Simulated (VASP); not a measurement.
# CsO2 (Cmmm) in VASP: single point with PBEsol

Aim: the single point of CsO2 with PBEsol.

Everything below comes from runs of VASP 6.6.1. Logs are shortened: lines on timing, memory, paths and dates and some standing lists are left out, and cuts for length are marked.

**1. The cell of the first run**

It takes space group Cmmm (No. 65, orthorhombic). The conventional cell has a = 4.794 Å, b = 6.539 Å, c = 4.008 Å, α = 90.00°, β = 90.00°, γ = 90.00°. Cs (site symmetry mmm) has 12 O at 3.20 to 3.28 Å and 6 Cs at 4.01 to 4.05 Å within 4.2 Å. Within 1.8 Å of O (site symmetry m2m) lie 1 O at 1.35 Å.

**2. Single point, PBEsol**

INCAR

```
SYSTEM = CsO2
ALGO = Normal ; EDIFF = 1E-6
ENCUT = 600 ; GGA = PS
GGA_COMPAT = .FALSE. ; ISIF = 2
ISMEAR = -1 ; LASPH = .TRUE.
LCHARG = .FALSE. ; LREAL = .FALSE.
LWAVE = .FALSE. ; NBANDS = 18
NELM = 120 ; PREC = Accurate
SIGMA = 0.1
```

KPOINTS

```
k-points
0
G
  8 8 8
  0 0 0
```

POSCAR

```
CsO2
1.0
    2.3968710000     -3.2692550000      0.0000000000
    2.3968710000      3.2692550000      0.0000000000
    0.0000000000      0.0000000000      4.0077150000
Cs O
1 2
Direct
    0.5000000000      0.5000000000      0.0000000000
    0.1030810000      0.8969190000      0.5000000000
    0.8969190000      0.1030810000      0.5000000000
```

Potentials or basis: VASP PAW PBE potentials, release 64 (Cs_sv, O).

On the command line:

```sh
cat potpaw_PBE.64/Cs_sv/POTCAR potpaw_PBE.64/O/POTCAR > POTCAR
mpirun -np 1 vasp_std > vasp.out
```

OUTCAR:

```text
SYSTEM = CsO2
   EDIFF = 1E-6
   ENCUT = 600
   GGA = PS
   ISIF = 2
   ISMEAR = -1
   LASPH = .TRUE.
   LREAL = .FALSE.
   NELM = 120
   PREC = Accurate

 ion  position               nearest neighbor table
   1  0.500  0.500  0.000-
   2  0.103  0.897  0.500-   3 1.35
   3  0.897  0.103  0.500-   2 1.35

  LATTYP: Found a base centered orthorhombic cell.
 ALAT       =     4.7937420000
 B/A-ratio  =     1.3639678564
 C/A-ratio  =     0.8360305999

  Lattice vectors:

 A1 = (   2.3968710000,  -3.2692550000,   0.0000000000)
 A2 = (   2.3968710000,   3.2692550000,   0.0000000000)
 A3 = (   0.0000000000,   0.0000000000,   4.0077150000)

Analysis of symmetry for initial positions (statically):
=====================================================================
 Subroutine PRICEL returns:
 Original cell was already a primitive cell.

 Routine SETGRP: Setting up the symmetry group for a
 base centered orthorhombic supercell.

 Subroutine GETGRP returns: Found  8 space group operations
 (whereof  8 operations were pure point group operations)
 out of a pool of  8 trial point group operations.

The static configuration has the point symmetry D_2h.

Analysis of symmetry for dynamics (positions and initial velocities):
=====================================================================
 Subroutine PRICEL returns:
 Original cell was already a primitive cell.

 Routine SETGRP: Setting up the symmetry group for a
 base centered orthorhombic supercell.

 Subroutine GETGRP returns: Found  8 space group operations
 (whereof  8 operations were pure point group operations)
 out of a pool of  8 trial point group operations.

The dynamic configuration has the point symmetry D_2h.

 Subroutine INISYM returns: Found  8 space group operations
 (whereof  8 operations are pure point group operations),
 and found     1 'primitive' translations

----------------------------------------------------------------------------------------

                                     Primitive cell

  volume of cell :      62.8088

  direct lattice vectors                    reciprocal lattice vectors
     2.396871000 -3.269255000  0.000000000     0.208605302 -0.152940043  0.000000000
     2.396871000  3.269255000  0.000000000     0.208605302  0.152940043  0.000000000
     0.000000000  0.000000000  4.007715000     0.000000000  0.000000000  0.249518741

  length of vectors
     4.053766008  4.053766008  4.007715000     0.258663544  0.258663544  0.249518741

  position of ions in fractional coordinates (direct lattice)
     0.500000000  0.500000000  0.000000000
     0.103081000  0.896919000  0.500000000
     0.896919000  0.103081000  0.500000000

  ion indices of the primitive-cell ions
   primitive index   ion index
                 1           1
                 2           2
                 3           3

----------------------------------------------------------------------------------------

 KPOINTS: k-points

Automatic generation of k-mesh.
 Grid dimensions read from file:
 generate k-points for:    8    8    8

 Generating k-lattice:

  Cartesian coordinates                     Fractional coordinates (reciprocal lattice)
     0.026075663 -0.019117505  0.000000000     0.125000000  0.000000000  0.000000000
     0.026075663  0.019117505  0.000000000     0.000000000  0.125000000  0.000000000
     0.000000000  0.000000000  0.031189843     0.000000000  0.000000000  0.125000000

  Length of vectors
     0.032332943  0.032332943  0.031189843

  Shift w.r.t. Gamma in fractional coordinates (k-lattice)
     0.000000000  0.000000000  0.000000000

 Subroutine IBZKPT returns following result:
 ===========================================

 Found    105 irreducible k-points:

 Following reciprocal coordinates:
            Coordinates               Weight
  0.000000  0.000000  0.000000      1.000000
  0.125000 -0.000000  0.000000      4.000000
  0.250000 -0.000000  0.000000      4.000000
  0.375000 -0.000000  0.000000      4.000000
  0.500000 -0.000000  0.000000      2.000000
  0.125000  0.125000  0.000000      2.000000
[... 16 lines left out ...]
  0.125000 -0.000000  0.125000      8.000000
  0.250000 -0.000000  0.125000      8.000000
 [... further k-points ...]
   k-points           NKPTS =    105   k-points in BZ     NKDIM =    105   number of bands    NBANDS=     18
   number of dos      NEDOS =    301   number of ions     NIONS =      3
   total plane-waves  NPLWV =  32768
   dimension x,y,z NGX =    32 NGY =   32 NGZ =   32
   dimension x,y,z NGXF=    64 NGYF=   64 NGZF=   64
   ions per type =               1   2
   NGX,Y,Z   is equivalent  to a cutoff of  13.12, 13.12, 13.27 a.u.
   NGXF,Y,Z  is equivalent  to a cutoff of  26.25, 26.25, 26.55 a.u.
 SYSTEM =  CsO2
   PREC   = accura    normal or accurate (medium, high low for compatibility)
   ISTART =      0    job   : 0-new  1-cont  2-samecut
   ICHARG =      2    charge: 1-file 2-atom 10-const
   ISPIN  =      1    spin polarized calculation?
   LNONCOLLINEAR =      F non collinear calculations
   LSORBIT =      F    spin-orbit coupling
   LASPH  =      T    aspherical Exc in radial PAW
   ENCUT  =  600.0 eV  44.10 Ry    6.64 a.u.   8.10  8.10  8.00*2*pi/ulx,y,z
   NELM   =    120;   NELMIN=  2; NELMDL= -5     # of ELM steps
   EDIFF  = 0.1E-05   stopping-criterion for ELM
   LREAL  =      F    real-space projection
   EDIFFG = 0.1E-04   stopping-criterion for IOM
   NSW    =      0    number of steps for IOM
   IBRION =     -1    ionic relax: 0-MD 1-quasi-New 2-CG
   NFREE  =      0    steps in history (QN), initial steepest desc. (CG)
   ISIF   =      2    stress and relaxation
   ISYM   =      2    0-nonsym 1-usesym 2-fastsym
   POTIM  = 0.5000    time-step for ionic-motion
   TEBEG  =    0.0;   TEEND  =   0.0 temperature during run
   PSTRESS=    0.0 pullay stress
   NELECT =      21.0000    total number of electrons
   NUPDOWN=      -1.0000    fix difference up-down
   EMIN   =  10.00;   EMAX   =-10.00  energy-range for DOS
   EFERMI =   0.00;   METHOD = LEGACY
   ISMEAR =    -1;   SIGMA  =   0.10  broadening in eV -4-tet -1-fermi 0-gaus
   EFERMI_NEDOS =   21; number of points for ismear=-14 and -15
   IALGO  =     38    algorithm
   IMIX   =      4    mixing-type and parameters
     AMIX     =   0.40;   BMIX     =  1.00
     AMIX_MAG =   1.60;   BMIX_MAG =  1.00
  volume/ion in A,a.u.               =      20.94       141.28
  Fermi-wavevector in a.u.,A,eV,Ry     =   1.136252  2.147204 17.566042  1.291068
  Thomas-Fermi vector in A             =   2.272957
   LORBIT       =      0    0 simple, 1 ext, 2 COOP (PROOUT), +10 PAW based schemes
   GGA     = PS    functional components
   LHFCALC =     F    Hartree Fock is set to
   AEXX    =    0.0000 exact exchange contribution
   IVDW    =     0    specifies the selected vdW correction
   LEPSILON=     F    determine dielectric tensor
   LRPA    =     F    only Hartree local field effects (RPA)
 non-spin polarized calculation
  energy-cutoff  :      600.00
  volume of cell :       62.81
 maximum number of plane-waves:      2128
   NGX = 17   NGY = 17   NGZ = 17

 number of electron      21.0000005 magnetization

 Free energy of the ion-electron system (eV)
  ---------------------------------------------------
  ext. energy  EPLUGINS =         0.00000000
  ---------------------------------------------------
  free energy    TOTEN  =       -13.89878778 eV

  energy without entropy =      -13.76189275  energy(sigma->0) =      -13.83034027

 E-fermi :   1.3873     XC(G=0):  -9.0953

 val. band max:        1.3868614515   @ k =   0.5000  -0.0000   0.0000
 cond. band min:       1.3885847584   @ k =   0.2500   0.1250   0.0000
 fundamental gap:      0.0017233070
 Fermi energy:         1.3873007101

 k-point     1 :       0.0000    0.0000    0.0000
  band No.  band energies     occupation
      1     -21.7715      2.00000
      2     -19.5437      2.00000
      3     -12.3749      2.00000
      4      -6.3643      2.00000
      5      -6.2939      2.00000
      6      -5.8679      2.00000
[... 10 lines left out ...]
     17      10.1684      0.00000
     18      11.0357      0.00000

 k-point     2 :       0.1250   -0.0000    0.0000
  band No.  band energies     occupation
      1     -21.7567      2.00000
      2     -19.5465      2.00000
      3     -12.4043      2.00000
      4      -6.4062      2.00000
      5      -6.2430      2.00000
      6      -6.0364      2.00000
[... 10 lines left out ...]
     17      10.1465      0.00000
     18      10.7689      0.00000

 k-point     3 :       0.2500   -0.0000    0.0000
  band No.  band energies     occupation
      1     -21.7204      2.00000
      2     -19.5539      2.00000
      3     -12.4739      2.00000
      4      -6.6753      2.00000
      5      -6.1097      2.00000
      6      -6.1094      2.00000
[... 10 lines left out ...]
     17       9.8132      0.00000
     18      10.6499      0.00000

 k-point     4 :       0.3750   -0.0000    0.0000
  band No.  band energies     occupation
      1     -21.6829      2.00000
      2     -19.5622      2.00000
      3     -12.5417      2.00000
      4      -6.9853      2.00000
      5      -6.0412      2.00000
      6      -5.9560      2.00000
[... 10 lines left out ...]
     17      10.3237      0.00000
     18      10.7986      0.00000

 k-point     5 :       0.5000   -0.0000    0.0000
  band No.  band energies     occupation
      1     -21.6671      2.00000
      2     -19.5660      2.00000
      3     -12.5693      2.00000
      4      -7.1070      2.00000
      5      -5.9991      2.00000
      6      -5.8844      2.00000
[... 10 lines left out ...]
     17      10.3241      0.00000
     18      10.8816      0.00000

 k-point     6 :       0.1250    0.1250    0.0000
  band No.  band energies     occupation
      1     -21.7345      2.00000
      2     -19.5589      2.00000
      3     -12.4438      2.00000
      4      -6.3599      2.00000
      5      -6.1605      2.00000
      6      -6.0387      2.00000
[... 10 lines left out ...]
     17      10.4073      0.00000
     18      10.5211      0.00000

 k-point     7 :       0.2500    0.1250    0.0000
  band No.  band energies     occupation
      1     -21.6982      2.00000
      2     -19.5651      2.00000
      3     -12.5221      2.00000
      4      -6.5630      2.00000
      5      -6.1125      2.00000
      6      -6.0189      2.00000
[... 10 lines left out ...]
     17      10.2477      0.00000
     18      10.6336      0.00000

 k-point     8 :       0.3750    0.1250    0.0000
  band No.  band energies     occupation
      1     -21.6689      2.00000
      2     -19.5614      2.00000
      3     -12.5921      2.00000
      4      -6.9009      2.00000
      5      -6.0917      2.00000
      6      -5.8957      2.00000
[... 10 lines left out ...]
     17      10.6562      0.00000
     18      10.6582      0.00000
[... 229 lines left out ...]
     17       9.8627      0.00000
     18      12.0497      0.00000

 k-point    20 :      -0.3750    0.3750    0.0000
  band No.  band energies     occupation
      1     -21.6663      2.00000
      2     -19.4688      2.00000
      3     -12.7741      2.00000
      4      -6.9054      2.00000
      5      -6.7538      2.00000
      6      -5.9278      2.00000
[... 10 lines left out ...]
     17      10.1066      0.00000
     18      10.1146      0.00000

 k-point    21 :       0.5000    0.5000    0.0000
  band No.  band energies     occupation
      1     -21.6495      2.00000
      2     -19.4504      2.00000
      3     -12.8627      2.00000
      4      -6.9870      2.00000
      5      -6.7206      2.00000
      6      -5.8648      2.00000
[... 10 lines left out ...]
     17      11.2983      0.00000
     18      12.0399      0.00000

 k-point    22 :       0.0000    0.0000    0.1250
  band No.  band energies     occupation
      1     -21.7598      2.00000
      2     -19.5462      2.00000
      3     -12.3715      2.00000
      4      -6.4686      2.00000
      5      -6.3125      2.00000
      6      -5.8544      2.00000
[... 10 lines left out ...]
     17      10.0601      0.00000
     18      10.9762      0.00000

 k-point    23 :       0.1250   -0.0000    0.1250
  band No.  band energies     occupation
      1     -21.7463      2.00000
      2     -19.5466      2.00000
      3     -12.4016      2.00000
      4      -6.4725      2.00000
      5      -6.3355      2.00000
      6      -5.9880      2.00000
[... 10 lines left out ...]
     17      10.0289      0.00000
     18      10.7124      0.00000

 k-point    24 :       0.2500   -0.0000    0.1250
  band No.  band energies     occupation
      1     -21.7129      2.00000
      2     -19.5480      2.00000
      3     -12.4728      2.00000
      4      -6.6765      2.00000
      5      -6.3639      2.00000
      6      -6.0017      2.00000
[... 10 lines left out ...]
     17       9.7786      0.00000
     18      10.4521      0.00000

 [... further k-points ...]
[... 5 lines left out ...]
  --------------------------------------------------------------------------------------
  -------------------------------------------------------------------------------------
  Total       -0.4564648     -0.6114933     -0.8614106      0.0000000      0.0000000      0.0000000
  in kB      -11.6438771    -15.5984704    -21.9735655      0.0000000      0.0000000      0.0000000
  external PRESSURE =     -16.4053043 kB  Pullay stress =       0.0000000 kB

 VOLUME and BASIS-vectors are now :
 -----------------------------------------------------------------------------
  energy-cutoff  :      600.00
  volume of cell :       62.81
      direct lattice vectors                 reciprocal lattice vectors
     2.396871000 -3.269255000  0.000000000     0.208605302 -0.152940043  0.000000000
     2.396871000  3.269255000  0.000000000     0.208605302  0.152940043  0.000000000
     0.000000000  0.000000000  4.007715000     0.000000000  0.000000000  0.249518741

 POSITION                                       TOTAL-FORCE (eV/Angst)
 -----------------------------------------------------------------------------------
      2.39687      0.00000      0.00000         0.000000     -0.000000      0.000000
      2.39687      2.59526      2.00386        -0.000000      0.054311     -0.000000
      2.39687     -2.59526      2.00386        -0.000000     -0.054311      0.000000
 -----------------------------------------------------------------------------------
    total drift:                               -0.000000     -0.000000     -0.000000

  FREE ENERGIE OF THE ION-ELECTRON SYSTEM (eV)
  ---------------------------------------------------
  free  energy   TOTEN  =       -13.8987877781 eV

  energy  without entropy=      -13.7618927541  energy(sigma->0) =      -13.83034027
```

Wall time 62 s (1 thread of Intel Xeon (Emerald Rapids), shared host); peak memory 0.26 GiB.

Results:

```yaml
Free_energy: -13.8988 eV
Pressure: -1.6 GPa
Largest_force: 0.054 eV/Å
Band_gap_on_the_k_mesh: zero (an odd number of electrons rules out a gap without spin polarisation)
```

Forces in eV/Å, atoms in the order of the input:
```
Cs   0.000  0.000  0.000
O    0.000  0.054  0.000
O    0.000 -0.054  0.000
```

Stress tensor (GPa, compression positive):
```
-1.16  0.00  0.00
 0.00 -1.56  0.00
 0.00  0.00 -2.20
```

Levels at points of the mesh, in eV from the Fermi level:
```
           k point  band 7  band 8  band 9  band 10  band 11  band 12  band 13  band 14  band 15  band 16
(0.00, 0.00, 0.00)   -6.60   -4.64   -4.47    -0.94     0.15     3.54     4.71     5.69     6.78     7.88
(0.50, 0.00, 0.00)   -5.82   -5.32   -5.14    -0.07     0.00     4.18     4.65     7.79     7.86     8.18
(0.50, 0.50, 0.00)   -5.91   -4.87   -4.79    -0.40     0.38     4.26     4.63     6.03     7.44     7.99
(0.00, 0.00, 0.50)   -6.02   -5.46   -5.09    -0.71    -0.08     4.79     5.11     5.46     8.18     8.21
(0.50, 0.00, 0.50)   -6.30   -4.62   -4.51    -0.58    -0.24     5.48     5.90     6.44     7.28     8.33
(0.50, 0.50, 0.50)   -5.77   -5.68   -5.39    -0.07     0.41     4.04     5.77     7.40     8.54    10.47
```

Caveat: the PAW data sets were made with another functional, which shifts forces and pressure a little; spin-orbit coupling is left out, which moves the levels of the heavy elements; an odd number of electrons without spin polarisation forces a metal; a magnetic or distorted state may lie lower.
